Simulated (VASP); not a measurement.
# LiLaO3 (Pm-3m) in VASP: a series of runs, part 2 of 2

VASP 6.6.1. Earlier steps stand in the parts before.

## (3) Single point, PBEsol

This run uses another cell than the first one, of 11.73 Å³/atom, 1.024 times its volume.

Contents of INCAR:

```
SYSTEM = LiLaO3
PREC     = Accurate       ! precision mode
ENCUT    = 520            ! plane-wave cutoff, eV
EDIFF    = 1E-6           ! SCF threshold, eV
ISMEAR   = -1             ! smearing method
SIGMA    = 0.1            ! smearing width, eV
LREAL    = .False.        ! projectors in reciprocal space
LASPH    = .True.         ! aspherical terms in the spheres
NELM     = 80             ! most SCF steps
ALGO     = Normal         ! electronic algorithm
ISIF     = 2              ! what is computed and relaxed
LWAVE    = .False.        ! write WAVECAR
LCHARG   = .False.        ! write CHGCAR
GGA      = PS             ! functional
NBANDS   = 24             ! bands
```

Contents of KPOINTS:

```
Automatic mesh
0
Gamma
  6 6 6
  0 0 0
```

Contents of POSCAR:

```
LiLaO3
1.0
    3.8853092382      0.0000000000      0.0000000000
    0.0000000000      3.8853092382      0.0000000000
    0.0000000000      0.0000000000      3.8853092382
Li La O
1 1 3
Direct
    0.5000000000      0.5000000000      0.5000000000
    0.0000000000      0.0000000000      0.0000000000
    0.5000000000      0.5000000000      0.0000000000
    0.5000000000      0.0000000000      0.5000000000
    0.0000000000      0.5000000000      0.5000000000
```

Potentials or basis: VASP PAW PBE potentials, release 64 (Li_sv, La, O).

The run is started by

```console
$ cat potpaw_PBE.64/Li_sv/POTCAR potpaw_PBE.64/La/POTCAR potpaw_PBE.64/O/POTCAR > POTCAR
$ mpirun -np 1 vasp_std > vasp.out
```

OUTCAR:

```text
SYSTEM = LiLaO3
   PREC = Accurate
   ENCUT = 520
   EDIFF = 1E-6
   ISMEAR = -1
   LREAL = .False.
   LASPH = .True.
   NELM = 80
   ISIF = 2
   GGA = PS

 ion  position               nearest neighbor table
   1  0.500  0.500  0.500-   3 1.94   4 1.94   5 1.94   3 1.94   4 1.94   5 1.94
   2  0.000  0.000  0.000-   3 2.75   4 2.75   5 2.75   4 2.75   5 2.75   3 2.75   5 2.75   5 2.75
                             3 2.75   4 2.75   4 2.75   3 2.75
[... 739 lines left out ...]
  --------------------------------------------------------------------------------------
  -------------------------------------------------------------------------------------
  Total       -4.5029533     -4.5029533     -4.5029533      0.0000000     -0.0000000      0.0000000
  in kB     -123.0074043   -123.0074043   -123.0074043      0.0000000     -0.0000000      0.0000000
  external PRESSURE =    -123.0074043 kB  Pullay stress =       0.0000000 kB

 VOLUME and BASIS-vectors are now :
 -----------------------------------------------------------------------------
  energy-cutoff  :      520.00
  volume of cell :       58.65
      direct lattice vectors                 reciprocal lattice vectors
     3.885309238  0.000000000  0.000000000     0.257379770  0.000000000  0.000000000
     0.000000000  3.885309238  0.000000000     0.000000000  0.257379770  0.000000000
     0.000000000  0.000000000  3.885309238     0.000000000  0.000000000  0.257379770

 POSITION                                       TOTAL-FORCE (eV/Angst)
 -----------------------------------------------------------------------------------
      1.94265      1.94265      1.94265         0.000000      0.000000      0.000000
      0.00000      0.00000      0.00000         0.000000      0.000000      0.000000
      1.94265      1.94265      0.00000         0.000000      0.000000      0.000000
      1.94265      0.00000      1.94265         0.000000      0.000000      0.000000
      0.00000      1.94265      1.94265         0.000000      0.000000      0.000000
 -----------------------------------------------------------------------------------
    total drift:                                0.000000      0.000000     -0.000000

  FREE ENERGIE OF THE ION-ELECTRON SYSTEM (eV)
  ---------------------------------------------------
  free  energy   TOTEN  =       -32.6739326615 eV

  energy  without entropy=      -32.4698613037  energy(sigma->0) =      -32.57189698
```

OSZICAR:

```text
N       E                     dE             d eps       ncg     rms          rms(c)
DAV:   1     0.284659845395E+03    0.28466E+03   -0.13950E+04  1144   0.199E+03
DAV:   2     0.115655626367E+02   -0.27309E+03   -0.22254E+03  1072   0.347E+02
DAV:   3    -0.308257780120E+02   -0.42391E+02   -0.40937E+02  1464   0.143E+02
DAV:   4    -0.344320116550E+02   -0.36062E+01   -0.34848E+01  1576   0.353E+01
DAV:   5    -0.346278260283E+02   -0.19581E+00   -0.19416E+00  1384   0.754E+00    0.731E+00
DAV:   6    -0.327183799834E+02    0.19094E+01   -0.10508E+01  1456   0.177E+01    0.323E+00
DAV:   7    -0.326955580817E+02    0.22822E-01   -0.69767E-01  1440   0.547E+00    0.167E+00
DAV:   8    -0.326723834498E+02    0.23175E-01   -0.71912E-02  1272   0.194E+00    0.372E-01
DAV:   9    -0.326733851260E+02   -0.10017E-02   -0.13485E-02  1680   0.695E-01    0.126E-01
DAV:  10    -0.326737476180E+02   -0.36249E-03   -0.11372E-03  1608   0.290E-01    0.641E-02
DAV:  11    -0.326739071313E+02   -0.15951E-03   -0.46299E-04  1456   0.114E-01    0.336E-02
DAV:  12    -0.326739300035E+02   -0.22872E-04   -0.15179E-04  1528   0.826E-02    0.912E-03
DAV:  13    -0.326739321297E+02   -0.21262E-05   -0.16919E-05  1576   0.280E-02    0.864E-03
DAV:  14    -0.326739326033E+02   -0.47361E-06   -0.11297E-05  1320   0.236E-02    0.114E-03
DAV:  15    -0.326739326615E+02   -0.58164E-07   -0.76268E-07   608   0.633E-03
   1 F= -.32673933E+02 E0= -.32571897E+02  d E =-.204071E+00
```

stdout:

```text
POSCAR found type information on POSCAR LiLaO
 POSCAR found :  3 types and       5 ions
 scaLAPACK will be used
 -----------------------------------------------------------------------------
|                                                                             |
|                                                                             |
|     You enforced a specific xc type in the INCAR file but a different       |
|     I HOPE YOU KNOW WHAT YOU ARE DOING!                                     |
|                                                                             |
 -----------------------------------------------------------------------------

 LDA part: xc-table for (Slater+PW92), standard interpolation
 POSCAR, INCAR and KPOINTS ok, starting setup
 FFT: planning ... GRIDC
 FFT: planning ... GRID_SOFT
 FFT: planning ... GRID
 WAVECAR not read
 entering main loop
```

It took 43 s on 1 thread of Intel Xeon 6975P-C (Granite Rapids), shared host; peak memory 0.19 GiB.

Results:

```
Free energy            : -32.6739 eV
Band gap on the k mesh : zero (band 16 reaches 5.10 eV, above the bottom of band 17 at 4.44 eV)
```

Levels at points of the mesh, in eV from the Fermi level:
| k point | band 12 | band 13 | band 14 | band 15 | band 16 | band 17 | band 18 | band 19 | band 20 | band 21 |
| --- | --- | --- | --- | --- | --- | --- | --- | --- | --- | --- |
| (0.00, 0.00, 0.00) | -1.06 | -1.06 | -1.06 | 0.31 | 0.31 | 0.31 | 3.64 | 3.64 | 4.52 | 4.68 |
| (0.50, 0.00, 0.00) | -2.00 | -1.17 | -1.16 | -1.16 | -0.35 | -0.35 | 4.24 | 4.43 | 4.49 | 4.57 |
| (0.50, 0.50, 0.00) | -2.02 | -1.81 | -1.00 | -1.00 | 0.09 | 0.15 | 4.27 | 4.27 | 4.53 | 4.53 |
| (0.50, 0.50, 0.50) | -1.89 | 0.11 | 0.11 | 0.11 | 0.18 | 0.18 | 4.38 | 4.38 | 4.38 | 4.63 |

Caveat: the cutoff is under 1.25 times the usual one of these potentials, so pressure, stress and relaxed cells hold a basis-set (Pulay) error; the PAW data sets were made with another functional, which shifts forces and pressure a little; spin-orbit coupling is left out, which moves the levels of the heavy elements.

## (4) Single point, PBEsol

This run uses another cell than the first one, of 12.29 Å³/atom, 1.073 times its volume.

Contents of INCAR:

```
SYSTEM = LiLaO3
  PREC = Accurate
  ENCUT = 520
  EDIFF = 1E-6
  ISMEAR = -1
  SIGMA = 0.1
  LREAL = .FALSE.
  LASPH = .TRUE.
  NELM = 80
  ALGO = Normal
  ISIF = 2
  LWAVE = .FALSE.
  LCHARG = .FALSE.
  GGA = PS
  NBANDS = 24
```

Contents of KPOINTS:

```
Automatic mesh
0
G
  6 6 6
  0 0 0
```

POSCAR, as its differences from that of step 3:

```diff
@@ -2,5 +2,5 @@
 1.0
-    3.8853092382      0.0000000000      0.0000000000
-    0.0000000000      3.8853092382      0.0000000000
-    0.0000000000      0.0000000000      3.8853092382
+    3.9460270023      0.0000000000      0.0000000000
+    0.0000000000      3.9460270023      0.0000000000
+    0.0000000000      0.0000000000      3.9460270023
 Li La O
```

The run is started by

```console
$ cat potpaw_PBE.64/Li_sv/POTCAR potpaw_PBE.64/La/POTCAR potpaw_PBE.64/O/POTCAR > POTCAR
$ mpirun -np 1 vasp_std > vasp.out
```

It took 38 s on 1 thread of Intel Xeon 6975P-C (Granite Rapids), shared host; peak memory 0.19 GiB.

The run converged. Its results:

| Item | Value |
| --- | --- |
| Free energy | -32.4323 eV |
| Band gap on the k mesh | zero (band 16 reaches 4.65 eV, above the bottom of band 17 at 4.05 eV) |

Levels at points of the mesh, in eV from the Fermi level:
```tsv
k point	band 12	band 13	band 14	band 15	band 16	band 17	band 18	band 19	band 20	band 21
(0.00, 0.00, 0.00)	-0.98	-0.98	-0.98	0.28	0.28	0.28	3.55	3.55	4.25	4.39
(0.50, 0.00, 0.00)	-1.94	-1.12	-1.10	-1.10	-0.32	-0.32	4.00	4.18	4.22	4.30
(0.50, 0.50, 0.00)	-1.89	-1.69	-1.00	-1.00	0.09	0.15	4.03	4.03	4.26	4.26
(0.50, 0.50, 0.50)	-1.89	0.12	0.12	0.12	0.17	0.17	4.12	4.12	4.12	4.35
```

Caveat: the cutoff is under 1.25 times the usual one of these potentials, so pressure, stress and relaxed cells hold a basis-set (Pulay) error; the PAW data sets were made with another functional, which shifts forces and pressure a little; spin-orbit coupling is left out, which moves the levels of the heavy elements.

## (5) Overview

| cell | gap on the mesh (eV) |
| --- | --- |
| a = 3.854 Å, 5 atoms | none |
| a = 3.885 Å, 5 atoms | none |
| a = 3.946 Å, 5 atoms | none |

Alike in all rows: task single point; level PBEsol; potentials or basis VASP PAW PBE potentials, release 64 (Li_sv, La, O); no spin polarisation; k mesh 6 × 6 × 6; cutoff (eV) 520; smearing fermi-dirac 0.1 eV.

Caveats: the cutoff is under 1.25 times the usual one of these potentials, so pressure, stress and relaxed cells hold a basis-set (Pulay) error; the PAW data sets were made with another functional, which shifts forces and pressure a little; spin-orbit coupling is left out, which moves the levels of the heavy elements.

Total energies depend on the potentials used, so only differences within one code and one set of settings carry meaning.
